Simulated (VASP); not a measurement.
**Lattice of TiAl2 across functionals and dispersion corrections**

How close do the usual functionals, with and without dispersion, come to the cell of TiAl2? The levels: LDA, PBEsol, r2SCAN and r2SCAN + rVV10. The start is a cell from a database of measured crystal structures.

Program: VASP 6.6.1. Level of theory: LDA; plane waves and PAW (Ti_sv, Al), in the first sound run; inputs show where later runs differ. Results are calculated unless marked as measured.

## 1. Set-up

Before any relaxation, the start is as follows. It takes space group Cmmm (No. 65, orthorhombic). Conventional cell: a = 3.959 Å, b = 12.094 Å, c = 4.032 Å, α = 90.00°, β = 90.00°, γ = 90.00°. Nearest to Ti lie 10 Al at 2.68 to 2.92 Å. Nearest to Al lie 4 Ti at 2.68 Å and 8 Al at 2.83 to 2.93 Å. Nearest to Al lie 6 Al at 2.67 to 2.93 Å and 6 Ti at 2.84 to 2.92 Å. Nearest to Al lie 4 Ti at 2.70 Å and 8 Al at 2.83 to 2.91 Å. Farther neighbours are not listed.

## 2. Relaxation with LDA

Properties are meant for the cell that this level of theory prefers, so cell and atoms are relaxed first (ISIF = 3) until forces and stress are small; EDIFFG sets the threshold. LDA, the lowest rung, knows the local density alone.

INCAR

```
SYSTEM = TiAl2
PREC = Accurate
ENCUT = 520
EDIFF = 1E-06
NELM = 100
ISMEAR = -1
SIGMA = 0.05
LREAL = .FALSE.
ALGO = Normal
GGA = CA
NBANDS = 24
LASPH = .TRUE.
LORBIT = 11
LWAVE = .FALSE.
LCHARG = .FALSE.
KPAR = 4
IBRION = 2
NSW = 60
ISIF = 3
EDIFFG = -0.01
```

POSCAR

```
TiAl2
1.0
    1.9795500000     -6.0472000000      0.0000000000
    1.9795500000      6.0472000000      0.0000000000
    0.0000000000      0.0000000000      4.0315000000
Ti Al
2 4
Direct
    0.6490000000      0.3510000000      0.0000000000
    0.3510000000      0.6490000000      0.0000000000
    0.0000000000      0.0000000000      0.0000000000
    0.8240000000      0.1760000000      0.5000000000
    0.1760000000      0.8240000000      0.5000000000
    0.5000000000      0.5000000000      0.5000000000
```

KPOINTS

```
Automatic mesh
0
Gamma
5 5 5
0 0 0
```

PAW data sets: Ti_sv and Al (PBE family, release 64).

Launch:

```
$ mpirun -np 4 vasp_std
```

Output:

```text
[banner, memory and clock lines left out]
running    4 mpi-ranks, on    1 nodes
 distrk:  each k-point on    1 cores,    4 groups
 distr:  one band on    1 cores,    1 groups

 POSCAR found type information on POSCAR TiAl
 POSCAR found :  2 types and       6 ions
|                                                                             |
|               ----> ADVICE to this user running VASP <----                  |
|                                                                             |
|     You enforced a specific xc type in the INCAR file but a different       |
|     [... a line on the potential file left out ...]
|     I HOPE YOU KNOW WHAT YOU ARE DOING!                                     |
|                                                                             |

 LDA part: xc-table for (Slater(with rela. corr.)+CA(PZ))
 , standard interpolation
 POSCAR, INCAR and KPOINTS ok, starting setup
 FFT: planning ... GRIDC
 FFT: planning ... GRID_SOFT
 FFT: planning ... GRID
 WAVECAR not read
 entering main loop
       N       E                     dE             d eps       ncg     rms          rms(c)
DAV:   1     0.327370667105E+03    0.32737E+03   -0.16760E+04  1296   0.150E+03
DAV:   2    -0.920477176249E+00   -0.32829E+03   -0.32292E+03  1296   0.435E+02
DAV:   3    -0.370722077725E+02   -0.36152E+02   -0.35643E+02  2312   0.119E+02
DAV:   4    -0.402683784220E+02   -0.31962E+01   -0.31823E+01  1856   0.325E+01
DAV:   5    -0.404621292499E+02   -0.19375E+00   -0.19373E+00  1992   0.678E+00    0.154E+01
DAV:   6    -0.374442114265E+02    0.30179E+01   -0.48634E+01  1800   0.472E+01    0.689E+00
DAV:   7    -0.364979777818E+02    0.94623E+00   -0.12315E+01  1680   0.235E+01    0.351E+00
DAV:   8    -0.364018042129E+02    0.96174E-01   -0.12363E+00  1752   0.802E+00    0.116E+00
DAV:   9    -0.363830870716E+02    0.18717E-01   -0.21070E-01  1712   0.361E+00    0.388E-01
DAV:  10    -0.363836939659E+02   -0.60689E-03   -0.63766E-03  1720   0.628E-01    0.179E-01
DAV:  11    -0.363834555737E+02    0.23839E-03   -0.60158E-03  1944   0.490E-01    0.965E-02
DAV:  12    -0.363833911482E+02    0.64426E-04   -0.96324E-04  1776   0.225E-01    0.123E-02
DAV:  13    -0.363833855036E+02    0.56445E-05   -0.37157E-05  1736   0.582E-02    0.989E-03
DAV:  14    -0.363833851915E+02    0.31219E-06   -0.22381E-06  1368   0.137E-02
   1 F= -.36383385E+02 E0= -.36371032E+02  d E =-.363834E+02
 curvature:   0.00 expect dE= 0.000E+00 dE for cont linesearch  0.000E+00
 trial: gam= 0.00000 g(F)=  0.634E-01 g(S)=  0.266E+00 ort = 0.000E+00 (trialstep = 0.100E+01)
 search vector abs. value=  0.330E+00
 bond charge predicted
       N       E                     dE             d eps       ncg     rms          rms(c)
DAV:   1    -0.388005402192E+02   -0.24172E+01   -0.66788E+01  1584   0.114E+02    0.128E+01
DAV:   2    -0.369892755434E+02    0.18113E+01   -0.26188E+01  1696   0.442E+01    0.453E+00
DAV:   3    -0.365247200806E+02    0.46456E+00   -0.46409E+00  1848   0.151E+01    0.234E+00
DAV:   4    -0.364737812449E+02    0.50939E-01   -0.84648E-01  1960   0.691E+00    0.116E+00
DAV:   5    -0.364885468697E+02   -0.14766E-01   -0.91831E-02  1792   0.256E+00    0.421E-01
DAV:   6    -0.365035786512E+02   -0.15032E-01   -0.15956E-02  2248   0.751E-01    0.398E-01
DAV:   7    -0.365120904728E+02   -0.85118E-02   -0.18998E-02  1840   0.762E-01    0.371E-02
DAV:   8    -0.365127424203E+02   -0.65195E-03   -0.42741E-03  2000   0.321E-01    0.820E-02
DAV:   9    -0.365128448388E+02   -0.10242E-03   -0.53291E-04  1680   0.176E-01    0.167E-02
DAV:  10    -0.365128483712E+02   -0.35324E-05   -0.38849E-05  1640   0.432E-02    0.418E-03
DAV:  11    -0.365128484606E+02   -0.89432E-07   -0.11446E-06  1256   0.102E-02
   2 F= -.36512848E+02 E0= -.36501309E+02  d E =-.129463E+00
[... from here on, the cycles between the ionic steps are left out ...]
   3 F= -.36521621E+02 E0= -.36510126E+02  d E =-.138236E+00
   4 F= -.36555749E+02 E0= -.36543281E+02  d E =-.341275E-01
   5 F= -.36558593E+02 E0= -.36545714E+02  d E =-.369719E-01
   6 F= -.36561995E+02 E0= -.36549082E+02  d E =-.340184E-02
   7 F= -.36562612E+02 E0= -.36549675E+02  d E =-.401943E-02
   8 F= -.36563056E+02 E0= -.36550071E+02  d E =-.443979E-03
   9 F= -.36563239E+02 E0= -.36550269E+02  d E =-.626122E-03
 curvature:  -0.57 expect dE=-0.958E-04 dE for cont linesearch -0.154E-06
 trial: gam= 0.03945 g(F)=  0.368E-04 g(S)=  0.132E-03 ort =-0.252E-04 (trialstep = 0.110E+01)
 search vector abs. value=  0.171E-03
 bond charge predicted
       N       E                     dE             d eps       ncg     rms          rms(c)
DAV:   1    -0.365633524359E+02   -0.11390E-03   -0.17234E-02  1624   0.212E+00    0.999E-02
DAV:   2    -0.365634182619E+02   -0.65826E-04   -0.25894E-03  1296   0.412E-01    0.566E-02
DAV:   3    -0.365633527202E+02    0.65542E-04   -0.19026E-04  1848   0.115E-01    0.121E-02
DAV:   4    -0.365633510928E+02    0.16274E-05   -0.24597E-05  1624   0.385E-02    0.579E-03
DAV:   5    -0.365633508135E+02    0.27939E-06   -0.43256E-06  1304   0.178E-02
  10 F= -.36563351E+02 E0= -.36550338E+02  d E =-.112257E-03
 trial-energy change:   -0.000112  1 .order   -0.000117   -0.000185   -0.000049
 step:   1.7028(harm=  1.4989)  dis= 0.00159  next Energy=   -36.563363 (dE=-0.125E-03)
 reached required accuracy - stopping structural energy minimisation
```

It took 2.6 min on 4 MPI ranks of AMD EPYC 7R43, shared host; peak memory 0.88 GiB; 10 min of CPU time.

Lines that name or quote the potential files are left out of all logs, and their timing lines are given in words.

Parts of OUTCAR (step 2):

```text
ion  position               nearest neighbor table
   1  0.649  0.351  0.000-   3 2.68   3 2.68   6 2.70   6 2.70   5 2.84   5 2.84   5 2.84   5 2.84
                             4 2.92   4 2.92
   2  0.351  0.649  0.000-   3 2.68   3 2.68   6 2.70   6 2.70   4 2.84   4 2.84   4 2.84   4 2.84
                             5 2.92   5 2.92
   3  0.000  0.000  0.000-   1 2.68   2 2.68   1 2.68   2 2.68   6 2.83   6 2.83   6 2.83   6 2.83
                             4 2.93   4 2.93   5 2.93   5 2.93
   4  0.824  0.176  0.500-   5 2.67   5 2.67   2 2.84   2 2.84   2 2.84   2 2.84   6 2.91   6 2.91
                             1 2.92   1 2.92   3 2.93   3 2.93
   5  0.176  0.824  0.500-   4 2.67   4 2.67   1 2.84   1 2.84   1 2.84   1 2.84   6 2.91   6 2.91
                             2 2.92   2 2.92   3 2.93   3 2.93
   6  0.500  0.500  0.500-   1 2.70   2 2.70   1 2.70   2 2.70   3 2.83   3 2.83   3 2.83   3 2.83
                             5 2.91   4 2.91   5 2.91   4 2.91

  LATTYP: Found a base centered orthorhombic cell.
 ALAT       =     3.9591000000
 B/A-ratio  =     3.0548356950
 C/A-ratio  =     1.0182869844

 Subroutine GETGRP returns: Found  8 space group operations
 (whereof  8 operations were pure point group operations)

The static configuration has the point symmetry D_2h.

 Found     27 irreducible k-points:

   k-points           NKPTS =     27   k-points in BZ     NKDIM =     27   number of bands    NBANDS=     24

   dimension x,y,z NGX =    48 NGY =   48 NGZ =   30
   dimension x,y,z NGXF=    96 NGYF=   96 NGZF=   60

   ENCUT  =  520.0 eV  38.22 Ry    6.18 a.u.  11.83 11.83  7.50*2*pi/ulx,y,z

   NELECT =      36.0000    total number of electrons

 k-points in reciprocal lattice and weights: Automatic mesh
   0.00000000  0.00000000  0.00000000       0.008
   0.20000000  0.00000000  0.00000000       0.032
   0.40000000  0.00000000  0.00000000       0.032
   0.20000000  0.20000000  0.00000000       0.016
   0.40000000  0.20000000  0.00000000       0.032
  -0.40000000  0.20000000  0.00000000       0.032
  -0.20000000  0.20000000  0.00000000       0.016
   0.40000000  0.40000000  0.00000000       0.016
  -0.40000000  0.40000000  0.00000000       0.016
[...]
0.40000000  0.40000000  0.40000000       0.032
  -0.40000000  0.40000000  0.40000000       0.032

 average (electrostatic) potential at core
       1 -71.2072       2 -71.2072       3 -70.5167       4 -70.4092       5 -70.4092
       6 -70.5265

 E-fermi :   8.7414

 k-point     1 :       0.0000    0.0000    0.0000
  band No.  band energies     occupation
    ...
     14       6.9511      2.00000
     15       7.1039      2.00000
     16       8.0588      2.00000
     17       8.1898      1.99997
     18       8.2307      1.99993
     19       9.0980      0.00160
     20       9.3255      0.00002
     21       9.6348      0.00000
     22       9.7451      0.00000
     23       9.8016      0.00000
    ...

 k-point     2 :       0.2000    0.0000    0.0000
  band No.  band energies     occupation
    ...
     14       7.0785      2.00000
     15       7.0927      2.00000
     16       7.7117      2.00000
     17       8.1091      1.99999
     18       8.3617      1.99899
     19       9.1042      0.00141
     20       9.6314      0.00000
     21       9.8367      0.00000
     22      10.3963      0.00000
     23      10.5060      0.00000
    ...

 k-point     3 :       0.4000    0.0000    0.0000
  band No.  band energies     occupation
    ...
     14       7.0976      2.00000
     15       7.1714      2.00000
     16       7.4742      2.00000
     17       7.7239      2.00000
     18       8.3235      1.99953
     19       9.6857      0.00000
     20       9.7028      0.00000
     21      10.0616      0.00000
     22      10.4213      0.00000
     23      10.4734      0.00000
    ...

  Total       -0.0187394      0.0148289     -0.0254258     -0.0000000      0.0000000      0.0000000
  in kB       -0.3292837      0.2605692     -0.4467759     -0.0000000      0.0000000      0.0000000
  external PRESSURE =      -0.1718301 kB  Pullay stress =       0.0000000 kB

  energy-cutoff  :      520.00
  volume of cell :       91.18
      direct lattice vectors                 reciprocal lattice vectors
     1.938568828 -5.978941616  0.000000000     0.257922233 -0.083626841  0.000000000
     1.938568828  5.978941616  0.000000000     0.257922233  0.083626841  0.000000000
     0.000000000  0.000000000  3.933321959     0.000000000  0.000000000  0.254238023

 POSITION                                       TOTAL-FORCE (eV/Angst)
 -----------------------------------------------------------------------------------
      1.93857     -1.86783      0.00000         0.000000     -0.004840      0.000000
      1.93857      1.86783      0.00000         0.000000      0.004840      0.000000
      1.93857     -5.97894      3.93332         0.000000      0.000000      0.000000
      1.93857     -3.90737      1.96666         0.000000     -0.003916      0.000000
      1.93857      3.90737      1.96666         0.000000      0.003916      0.000000
      1.93857      0.00000      1.96666         0.000000     -0.000000      0.000000
 -----------------------------------------------------------------------------------
    total drift:                               -0.000000     -0.000000      0.000000

  FREE ENERGIE OF THE ION-ELECTRON SYSTEM (eV)
  ---------------------------------------------------
  free  energy   TOTEN  =       -36.5633508135 eV

  energy  without entropy=      -36.5373246396  energy(sigma->0) =      -36.55033773

 reached required accuracy - stopping structural energy minimisation

 total charge
# of ion       s       p       d       tot
------------------------------------------
    1        2.185   6.125   2.068  10.378
    2        2.185   6.125   2.068  10.378
    3        0.421   0.419   0.000   0.840
    4        0.409   0.423   0.000   0.832
    5        0.409   0.423   0.000   0.832
    6        0.418   0.424   0.000   0.841
--------------------------------------------------
tot          6.027  13.938   4.135  24.101

[... 3 further parts left out ...]
```

The k-mesh is coarse for a metal. The PAW data sets were made with PBE, though LDA sets exist; this is a small mismatch. The run keeps the 8 symmetry operations of its start, so it cannot find a distortion of lower symmetry.

Relaxation path:

| step | energy less that of the first step (eV) | largest force (eV/Å) | pressure (GPa) | volume (Å³) |
| --- | --- | --- | --- | --- |
| 1 | 0.0000 | 0.8015 | -5.35 | 96.52 |
| 2 | -0.1295 | 0.5549 | 3.19 | 89.21 |
| 3 | -0.1382 | 0.6186 | 1.29 | 90.58 |
| 4 | -0.1724 | 0.1784 | 0.45 | 90.96 |
| 5 | -0.1752 | 0.1177 | 0.19 | 91.10 |
| 6 | -0.1786 | 0.0643 | -0.18 | 91.36 |
| 7 | -0.1792 | 0.0258 | -0.44 | 91.54 |
| 8 | -0.1797 | 0.0177 | 0.22 | 91.01 |
| 9 | -0.1799 | 0.0178 | 0.00 | 91.20 |
| 10 | -0.1800 | 0.0048 | -0.02 | 91.18 |

| conventional cell, symmetrised | before | after | change |
| --- | --- | --- | --- |
| a (Å) | 3.959 | 3.877 | -2.1 % |
| b (Å) | 12.094 | 11.958 | -1.1 % |
| c (Å) | 4.032 | 3.933 | -2.4 % |
| volume (Å³/atom) | 16.09 | 15.20 | -5.5 % |

The atoms that moved most (Å, as changes of fractional coordinates times the final cell):

| atom | dx | dy | dz | length |
| --- | --- | --- | --- | --- |
| Ti2 | 0.000 | 0.086 | 0.000 | 0.086 |
| Ti1 | 0.000 | -0.086 | 0.000 | 0.086 |
| Al5 | 0.000 | 0.033 | 0.000 | 0.033 |
| Al4 | 0.000 | -0.033 | 0.000 | 0.033 |

The relaxed structure:

```cif
data_structure
_symmetry_space_group_name_H-M 'P 1'
_symmetry_Int_Tables_number 1
_cell_length_a 6.2854
_cell_length_b 6.2854
_cell_length_c 3.9333
_cell_angle_alpha 90.000
_cell_angle_beta 90.000
_cell_angle_gamma 144.071
_cell_volume 91.18
loop_
_atom_site_label
_atom_site_type_symbol
_atom_site_fract_x
_atom_site_fract_y
_atom_site_fract_z
_atom_site_occupancy
Ti1 Ti 0.65620 0.34380 0.00000 1
Ti2 Ti 0.34380 0.65620 0.00000 1
Al3 Al 0.00000 0.00000 0.00000 1
Al4 Al 0.82676 0.17324 0.50000 1
Al5 Al 0.17324 0.82676 0.50000 1
Al6 Al 0.50000 0.50000 0.50000 1
```

Numbers from this step:

```yaml
electrons: 36
bands: 24
irreducible_k_points: 27
symmetry_operations: 8
free_energy_toten: -36.56 eV
energy_at_zero_smearing: -36.55 eV
fermi_energy: 8.741 eV
pressure: -0.01718 GPa
metallic: yes
scf_cycles_over_all_ionic_steps: 87
```

It ends with a largest force of 0.005 eV/Å and a pressure of -0.02 GPa. The volume lies -5.5 % from that of the database's start, which holds the thermal and zero-point expansion of its experiment. LDA is known to overbind. The conventional cell has a = 3.877, b = 11.958 and c = 3.933 Å.

(Continued in part 2 of 3.)

[Lines on the potential files, build, host, timing and source positions are cut from VASP's logs without a mark.]

[Logs are printed without paths, hosts, clocks, repeated set-up lines and the standing remarks that a program may print on its own settings, such as how far it seeks lower states.]

[Hosts, paths, dates, database ids (printed as entryN), source tags and the programs' standing remarks are cut or masked in the printed files.]

[A measured line is paired with the nearest computed mode of its activity, which favours agreement.]

[In band tables of VASP the shares of atoms and orbitals are scaled to a sum of 1 inside the atoms' spheres.]
